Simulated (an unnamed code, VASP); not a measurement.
# CuCl (Nantokite): VASP beside the unnamed code

Aim: how closely do two programs agree when they are given the same cell, functional and k mesh? The structure shown comes from an earlier run, which isn't shown and may have moved the atoms alone.

Main program and level: unnamed code; plane waves, with VASP 6.6.1 beside it; LDA and PBEsol.

### 1. The structure

Symmetry: F-43m, No. 216, cubic system. The conventional cell has a = 5.208 Å, b = 5.208 Å, c = 5.208 Å, α = 90.00°, β = 90.00°, γ = 90.00°. Cu has 4 Cl at 2.26 Å nearest. Nearest to Cl lie 4 Cu at 2.26 Å. Farther neighbours and most contacts between anions are not listed.

### 2. The unnamed code: elastic constants, LDA

The unnamed code runs on its default PAW (the set named soft_2) files.

Elastic constants are differences of stresses under small strains, so they test the stress and the mesh.

input.yaml reads:

```yaml
crystal:
  lattice:
    - [0.0, 2.6039001562, 2.6039001562]
    - [2.6039001562, 0.0, 2.6039001562]
    - [2.6039001562, 2.6039001562, 0.0]
  atoms:
    - { symbol: Cu, position: [0.0, 0.0, 0.0] }
    - { symbol: Cl, position: [0.25, 0.25, 0.25] }
kpoints:
  mp_grid: { grid: [10, 10, 10] }
hamiltonian:
  xc: lda
scf:
  occupations: { method: gaussian, width: 0.02 }
output:
  forces: true
  stress: true
  eigenvalues: true
elastic:
  mode: relaxed_ion
  stencil: two_point
```

The run is started by

```bash
$ dft run input.yaml --threads 4 --pin off --max-ram 8192MiB --backend cpu --events-out ev --progress --plain --runs-dir out
```

Numbers of over 12 decimals in the logs are rounded to 6 here.

The log of the run:

```text
Engine: dft, aarch64-unknown-linux-gnu
Pseudopotentials: kind: paw
Pseudopotential: Cu, paw, valence charge 19, recommended cutoff 420 eV (normal), Cu.paw
Pseudopotential: Cl, paw, valence charge 7, recommended cutoff 420 eV (normal), Cl.paw
Functional definition: SPW92
  exchange = slater_x
  correlation = pw_c
Crystal: 2 atoms, lattice volume = 35.310 Å³
Basis set: ecut = 420 eV, 701 PW (Γ)
Bands: 17, of which v1, the nominal top of the filled ones, is band 13 counted from 1 (12 counted from 0)
Symmetry: 24 space group operations
Space group: F-43m (ITA 216), of the structure as read, at distance tolerance 3.3e-5 Å
k-points: 47 of 1000 (time reversal used)
Non-local potential: Cu, projectors of the file, l = 0: 3, l = 1: 2, l = 2: 3, l = 3: 1
Non-local potential: Cl, projectors of the file, l = 0: 2, l = 1: 2, l = 2: 2
PAW form: soft (Blöchl's): semilocal exchange-correlation on the pseudo side does not see the compensation charge
PAW frozen core: Cu, regenerated for the run's functional, and the local potential with it (the file was generated under x = pbe(κ = 0.804, μ = 0.219515), c = pbe(β = 0.066725))
PAW frozen core: Cl, regenerated for the run's functional, and the local potential with it (the file was generated under x = pbe(κ = 0.804, μ = 0.219515), c = pbe(β = 0.066725))
PAW one-centre angular grid: Cu, 590 points (default); XC on 64 Gauss nodes
PAW one-centre angular grid: Cl, 110 points (default); XC on 64 Gauss nodes
Initial density: superposition of atomic densities (neutral atoms: chi_scale 0, normalization atom), corrected by the library's trained network
Initial wavefunctions: pseudopotential atomic-orbital guess
Functional: x = slater, c = lda
SCF iter   1: F=—  HF=-7600.585176 eV  |F-HF|=—  |Δ(HF+E_count)|=         —  Δρ=1.88e-2  dr2=6.63e-2  ethr=1.77e-3  ⟨swp⟩=6.1  Hψ=4244  notcnv=0
preconditioner: auto → none  [insulator: Δε(μ)=0.439 eV  Ē_g=10.820 eV  σ=0.020 eV  W_gap=1.00  n_scr=14 (ndim 8)  ℏωp=26.5 eV  f_vac=0.107  D(μ)=0.00/eV (n_scr^D=0)  ε∞_Penn≈7.0]
SCF iter   2: F=—  HF=-7600.591308 eV  |F-HF|=—  |Δ(HF+E_count)|=   6.13e-3  Δρ=1.89e-2  dr2=8.09e-2  ethr=2.55e-4  ⟨swp⟩=2.0  Hψ=1933  notcnv=0
SCF iter   3: F=—  HF=-7600.568251 eV  |F-HF|=—  |Δ(HF+E_count)|=   2.31e-2  Δρ=3.15e-3  dr2=1.47e-3  ethr=2.55e-4  ⟨swp⟩=2.1  Hψ=1254  notcnv=0
SCF iter   4: F=—  HF=-7600.567977 eV  |F-HF|=—  |Δ(HF+E_count)|=   2.74e-4  Δρ=1.08e-3  dr2=1.58e-4  ethr=5.66e-6  ⟨swp⟩=1.0  Hψ=1175  notcnv=0
SCF iter   5: F=—  HF=-7600.567947 eV  |F-HF|=—  |Δ(HF+E_count)|=   3.01e-5  Δρ=4.85e-5  dr2=5.95e-7  ethr=6.08e-7  ⟨swp⟩=1.0  Hψ=808  notcnv=0
SCF iter   6: F=—  HF=-7600.567946 eV  |F-HF|=—  |Δ(HF+E_count)|=   8.03e-7  Δρ=1.08e-5  dr2=2.68e-8  ethr=2.29e-9  ⟨swp⟩=2.5  Hψ=1201  notcnv=0
SCF iter   7: F=—  HF=-7600.567946 eV  |F-HF|=—  |Δ(HF+E_count)|=   5.42e-9  Δρ=1.61e-6  dr2=2.87e-10  ethr=1.03e-10  ⟨swp⟩=2.0  Hψ=1000  notcnv=0
SCF iter   8: F=—  HF=-7600.567946 eV  |F-HF|=—  |Δ(HF+E_count)|=  5.28e-11  Δρ=1.05e-7  dr2=3.13e-12  ethr=1.10e-12  ⟨swp⟩=2.4  Hψ=1259  notcnv=0
SCF iter   9: F=—  HF=-7600.567946 eV  |F-HF|=—  |Δ(HF+E_count)|=  1.82e-12  Δρ=2.77e-8  dr2=1.02e-13  ethr=1.20e-14 (applied; sched 1.00e-12)  ⟨swp⟩=2.2  Hψ=1239  notcnv=0
SCF iter  10: F=-7600.567946 eV  HF=-7600.567946 eV  |F-HF|=9.09e-13  |Δ(HF+E_count)|=  1.82e-12  Δρ=1.07e-9  dr2=2.05e-16  ethr=1.00e-12  ⟨swp⟩=4.0  Hψ=2554  notcnv=0
SCF 1 converged in 10 iterations: F = -7600.567946 eV  dr2 = 2.05e-16
  greatest PAW one-centre occupation: 1.000 electrons in one spin orbital (limit 2), on the Cu atom at site 0 (counted from 0), in its partial waves of l = 1
Crystal: 2 atoms, lattice volume = 35.240 Å³
Symmetry: 8 space group operations
k-points: 102 of 1000 (time reversal used)
Initial density: handed on by an earlier stage of this run
Initial wavefunctions: those handed on with the density
iter 1 solved again at ethr=2.98e-8 eV; its pass at ethr=3.10e-3 eV (dr2=7.74e-6 eV) is discarded
SCF iter   1: F=—  HF=-7600.567909 eV  |F-HF|=—  |Δ(HF+E_count)|=         —  Δρ=2.12e-4  dr2=7.76e-6  ethr=2.98e-8  ⟨swp⟩=3.3  Hψ=10627  notcnv=0
preconditioner: auto → none  [insulator: Δε(μ)=0.633 eV  Ē_g=10.944 eV  σ=0.020 eV  W_gap=1.00  n_scr=14 (ndim 8)  ℏωp=26.5 eV  f_vac=0.090  D(μ)=0.00/eV (n_scr^D=0)  ε∞_Penn≈6.9]
SCF iter   2: F=—  HF=-7600.567910 eV  |F-HF|=—  |Δ(HF+E_count)|=   6.68e-7  Δρ=1.68e-4  dr2=7.12e-6  ethr=2.98e-8  ⟨swp⟩=2.0  Hψ=2958  notcnv=0
SCF iter   3: F=—  HF=-7600.567907 eV  |F-HF|=—  |Δ(HF+E_count)|=   3.03e-6  Δρ=7.86e-5  dr2=1.02e-6  ethr=2.74e-8  ⟨swp⟩=2.3  Hψ=2460  notcnv=0
SCF iter   4: F=—  HF=-7600.567911 eV  |F-HF|=—  |Δ(HF+E_count)|=   4.06e-6  Δρ=1.49e-5  dr2=3.46e-8  ethr=3.94e-9  ⟨swp⟩=2.5  Hψ=2430  notcnv=0
SCF iter   5: F=—  HF=-7600.567911 eV  |F-HF|=—  |Δ(HF+E_count)|=   6.00e-9  Δρ=1.46e-6  dr2=3.19e-10  ethr=1.33e-10  ⟨swp⟩=2.6  Hψ=2549  notcnv=0
[...]
SCF iter   3: F=—  HF=-7600.567935 eV  |F-HF|=—  |Δ(HF+E_count)|=   1.86e-6  Δρ=1.82e-5  dr2=2.08e-8  ethr=1.86e-9  ⟨swp⟩=2.4  Hψ=4215  notcnv=0
SCF iter   4: F=—  HF=-7600.567935 eV  |F-HF|=—  |Δ(HF+E_count)|=   2.08e-8  Δρ=2.06e-5  dr2=9.15e-8  ethr=7.99e-11  ⟨swp⟩=2.0  Hψ=5130  notcnv=0
SCF iter   5: F=—  HF=-7600.567935 eV  |F-HF|=—  |Δ(HF+E_count)|=   2.32e-8  Δρ=1.29e-6  dr2=3.20e-10  ethr=7.99e-11  ⟨swp⟩=2.0  Hψ=5130  notcnv=0
SCF iter   6: F=—  HF=-7600.567935 eV  |F-HF|=—  |Δ(HF+E_count)|=  8.00e-11  Δρ=1.95e-7  dr2=4.23e-12  ethr=1.23e-12  ⟨swp⟩=2.0  Hψ=4273  notcnv=0
SCF iter   7: F=-7600.567935 eV  HF=-7600.567935 eV  |F-HF|=9.09e-13  |Δ(HF+E_count)|=  1.82e-12  Δρ=2.10e-8  dr2=4.81e-14  ethr=1.00e-12  ⟨swp⟩=3.7  Hψ=12117  notcnv=0
SCF 6 converged in 7 iterations: F = -7600.567935 eV  dr2 = 4.81e-14
relax step   3: F+E_penalty+E_count = -7600.56793496 eV  Δ(F+E_penalty+E_count) = -1.333e-5 eV  max|allowed force component| = 1.635e-6 eV/Å  Δτ_max = 0.0015 Å  (7 SCF iters, accepted)
[...]
relax step   1: F+E_penalty+E_count = -7600.56791752 eV  Δ(F+E_penalty+E_count) = +0.000e0 eV  max|allowed force component| = 1.025e-2 eV/Å  Δτ_max = 0.0000 Å  (10 SCF iters, accepted)
[...]
relax step   2: F+E_penalty+E_count = -7600.56793496 eV  Δ(F+E_penalty+E_count) = -1.744e-5 eV  max|allowed force component| = 2.309e-7 eV/Å  Δτ_max = 0.0017 Å  (8 SCF iters, accepted)
iter 1 solved again at ethr=1.00e-12 eV; its pass at ethr=3.10e-3 eV (dr2=1.54e-14 eV) is discarded
SCF iter   1: F=—  HF=-7600.567935 eV  |F-HF|=—  |Δ(HF+E_count)|=         —  Δρ=7.03e-9  dr2=1.29e-14  ethr=1.00e-12  ⟨swp⟩=2.0  Hψ=16398  notcnv=0
SCF iter   2: F=-7600.567935 eV  HF=-7600.567935 eV  |F-HF|=9.09e-13  |Δ(HF+E_count)|=  2.73e-12  Δρ=2.85e-9  dr2=9.92e-16  ethr=1.00e-12  ⟨swp⟩=4.1  Hψ=9633  notcnv=0
SCF 10 converged in 2 iterations: F = -7600.567935 eV  dr2 = 9.92e-16
SCF converged after 10 iterations
Free energy (F): -7600.567946 eV
Harris-Foulkes:  -7600.567946 eV  (|F-HF|=9.09e-13)
Internal energy: -7600.567946 eV  (E = F + TS)
E sigma→0 (E₀):  -7600.567946 eV
Fermi energy:    8.898227 eV
--- Per-component energies (eV) ---
  E_band       = -494.190696
  E_kinetic    = 463.890038
  E_local      = -5683.300914  (includes V_loc(G=0)·N_el)
  E_nonlocal   = 439.508530
  E_hartree    = 2497.023780
  E_xc         = -193.484350
  E_vxc        = -235.042418  (∫ρ·V_xc dr)
  E_paw        = -2231.107466  (= ΣΔE_a)
  E_vpaw       = -473.293761  (= ΣTr[D̂ρ^β])
  E_aug_tail   = 0.000271  (compensation charges beyond the density's cutoff)
  E_ewald      = -2893.737986
  E_core_change = 0.640152  (= ΣΔE_core)
  E_smearing   = -0.000000  (= −TS)
  E_closure    = -0.000000  (closes the sum)
  Σ components = -7600.567946   (vs F -7600.567946, Δ=0.00e0)
--- Forces (eV/Å), atoms counted from 1 ---
  atom   1  Cu    -0.00000000     0.00000000    -0.00000000
  atom   2  Cl    -0.00000000     0.00000000    -0.00000000
  max |Σ_I F_I| component: 2.68e-16 eV/Å
--- Stress (GPa, compression-positive) ---
       -0.002696      -0.000000      -0.000000
       -0.000000      -0.002696       0.000000
       -0.000000       0.000000      -0.002696
  P = ⅓ Tr σ = -0.0027 GPa (-0.027 kbar)
--- Band table (eV; the first three rows and the last of 47) ---
  k-point 0: bands = [... 9 lower, 6.6003, 8.5819, 8.5819, 8.5819, 9.2138, 15.1232, 15.1232, 15.1232]
  k-point 1: bands = [... 9 lower, 6.5919, 8.2178, 8.5172, 8.5172, 9.7466, 14.9081, 15.2786, 15.2786]
  k-point 2: bands = [... 9 lower, 6.5828, 7.7073, 8.3464, 8.3464, 10.6001, 14.6248, 15.5940, 15.5940]
  k-point 46: bands = [... 9 lower, 6.4998, 6.8227, 7.0870, 7.4764, 13.2972, 14.1130, 16.4652, 16.5479]
--- Elastic constants: 2 strain directions × 2 members + reference (group order 24) ---
  dense FFT box of the reference and of every strained cell: 25×25×25
  strains applied: 11, 23; error gains: componentwise 1.00 (the most a stress slope's error grows in a printed constant), spectral 1.73 (1 for all six strains in a standard setting)
  C = ∂σ_k/∂η_j (tension-positive GPa; Voigt order 11 22 33 23 13 12):
        83.576     69.603     69.603     -0.000      0.000      0.000
        69.603     83.576     69.603     -0.000     -0.000      0.000
        69.603     69.603     83.576     -0.000      0.000     -0.000
        -0.000     -0.000     -0.000     18.067     -0.000      0.000
         0.000      0.000     -0.000      0.000     18.067     -0.000
        -0.000      0.000     -0.000     -0.000     -0.000     18.067
  reference stress σ⁰ (GPa):      0.003      0.003      0.003     -0.000      0.000      0.000
  C* (energy form; C + prestress term) asymmetry max|C*_kj − C*_jk| = 1.421e-14 GPa — a small one proves nothing (zero by symmetry where the batch's group is 432, −43m or m−3m); a large one is finite-difference/SCF noise where every solve meets its electron count
  moduli (Voigt/Reuss/Hill, GPa): K = 74.26/74.26/74.26   G = 13.63/11.05/12.34   E = 35.09   ν = 0.421
  mechanically stable: yes (min eigenvalue of sym C = 13.97 GPa)
  strain η (Voigt 11):  stress-route row diagonal C_11 = 83.58 GPa, energy-path curvature d²(F+E_count+ΔE)/dδ²/Ω₀ = 83.64 GPa
         δ    σ_11 (GPa)             F (eV)   n_scf  n_hpsi   n_pw
    -2.000e-3      -0.1652       -7600.5679110       8   33466    701   relax 0 steps, max|allowed force component| 0.00e0 eV/Å
     2.000e-3       0.1691       -7600.5679023       6   27060    701   relax 0 steps, max|allowed force component| 0.00e0 eV/Å
  strain η (Voigt 23):  stress-route row diagonal C_44 = 18.07 GPa, energy-path curvature d²(F+E_count+ΔE)/dδ²/Ω₀ = 18.10 GPa
         δ    σ_23 (GPa)             F (eV)   n_scf  n_hpsi   n_pw
    -2.000e-3      -0.0361       -7600.5679350       2   27511    701   relax 3 steps, max|allowed force component| 1.63e-6 eV/Å
     2.000e-3       0.0361       -7600.5679350       2   27427    701   relax 2 steps, max|allowed force component| 2.31e-7 eV/Å
```

The job ended after 19 s (4 threads of Arm Neoverse V1, shared host; peak memory 0.43 GiB).

The column dr2 measures how far the density is from self-consistency, as an energy; F and HF (Harris–Foulkes) agree once it is small.

(Part 1 of 3 ends here.)

[Lines on the potential files, build, host, timing and source positions are cut from VASP's logs without a mark.]

[Logs are printed without paths, hosts, clocks, repeated set-up lines and the standing remarks that a program may print on its own settings, such as how far it seeks lower states.]

[Hosts, paths, dates, database ids (printed as entryN), source tags and the programs' standing remarks are cut or masked in the printed files.]

[VASP runs that did not converge can be left out without a line of their own.]
